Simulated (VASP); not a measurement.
## From an unnamed-code input to VASP: SrC$_{2}$ (strained database structure)

Unnamed-code input

```yaml
crystal:
  lattice:
    - [3.3730435309, -2.1341992464, 0.0185529278]
    - [3.3730435309, 2.1341992464, 0.0185529278]
    - [-2.2409279932, 0.0, 7.0504207242]
  atoms:
    - { symbol: Sr, position: [0.1653083685, 0.8346916315, 0.75] }
    - { symbol: Sr, position: [0.8346916315, 0.1653083685, 0.25] }
    - { symbol: C, position: [0.4242185546, 0.1433815055, 0.5562782481] }
    - { symbol: C, position: [0.8566184945, 0.5757814454, 0.9437217519] }
    - { symbol: C, position: [0.1433815055, 0.4242185546, 0.0562782481] }
    - { symbol: C, position: [0.5757814454, 0.8566184945, 0.4437217519] }
kpoints:
  mp_grid: { grid: [8, 8, 4] }
  band_path:
    path:
      - [0.0, 0.0, 0.0]
      - [-0.3598109757, 0.3598109757, 0.0]
      - [-0.6401890243, -0.3598109757, 0.0]
      - [-0.5, -0.5, 0.0]
      - [-0.5, -0.5, 0.5]
      - [-0.669995956, -0.330004044, 0.5]
      - [-0.330004044, 0.330004044, 0.5]
      - [0.0, 0.0, 0.5]
      - [-0.5, 0.0, 0.5]
      - [0.197917, -0.197917, 0.0]
    npoints: 1
hamiltonian:
  xc: pbe
scf:
  occupations: { method: fermi_dirac, width: 0.02 }
  n_extra_bands: 5
output:
  forces: true
  stress: true
  eigenvalues: true
```

Q: Which VASP files do the same job?

A: 

INCAR

```
ISMEAR = -1
NBANDS = 27
NSW = 0
EDIFF = 1E-7
IBRION = -1
ISIF = 2
LASPH = .TRUE.
GGA = PE
SIGMA = 0.02
LCHARG = .FALSE.
LREAL = .FALSE.
NELM = 120
ENCUT = 520
PREC = Accurate
LWAVE = .FALSE.
```

KPOINTS

```
KPOINTS created by Atomic Simulation Environment
0
Gamma
8 8 4
0 0 0
```

KPOINTS_OPT

```
special points
10
Reciprocal
0.0000000000 0.0000000000 0.0000000000 1
-0.3598109757 0.3598109757 0.0000000000 1
-0.6401890243 -0.3598109757 0.0000000000 1
-0.5000000000 -0.5000000000 0.0000000000 1
-0.5000000000 -0.5000000000 0.5000000000 1
-0.6699959560 -0.3300040440 0.5000000000 1
-0.3300040440 0.3300040440 0.5000000000 1
0.0000000000 0.0000000000 0.5000000000 1
-0.5000000000 0.0000000000 0.5000000000 1
0.1979170000 -0.1979170000 0.0000000000 1
```

POSCAR

```
Sr C
 1.0000000000000000
     3.3730435309000000   -2.1341992464000001    0.0185529278000000
     3.3730435309000000    2.1341992464000001    0.0185529278000000
    -2.2409279932000001    0.0000000000000000    7.0504207242000003
 Sr  C
   2   4
Cartesian
  1.6923475359999995  1.4285972555080200  5.3063684709500007
  2.8128115326000005 -1.4285972555080202  1.7811581088500001
  0.6679602128097447 -0.5993622185662268  3.9325263319276460
  2.7167348591902547 -0.5993622185662266  6.6802106099723568
  1.7884242094097453  0.5993622185662268  0.4073159698276455
  3.8371988557902550  0.5993622185662270  3.1550002478723553
```

VASP ran with the recommended PBE PAW datasets (36 valence electrons in the cell). Other inputs would serve too.

```
                             unnamed       VASP
gap between bands v and c    1.77 eV    1.76 eV
         least direct gap    2.10 eV    2.09 eV
                 pressure    9.3 GPa    9.7 GPa
            largest force  0.66 eV/Å  0.77 eV/Å
```

Datasets and cutoffs are each program's own. VASP's cell holds 36 valence electrons and the unnamed code's 36. The unnamed code's stress includes a Pulay correction; VASP's doesn't.

The PBE single point behind this (6 atoms in its input) took 3.8 min (wall time) on one MPI rank of Intel Xeon Platinum 8488C. The command was `mpirun -np 1 vasp_std`. The host was shared, so the time is rough.
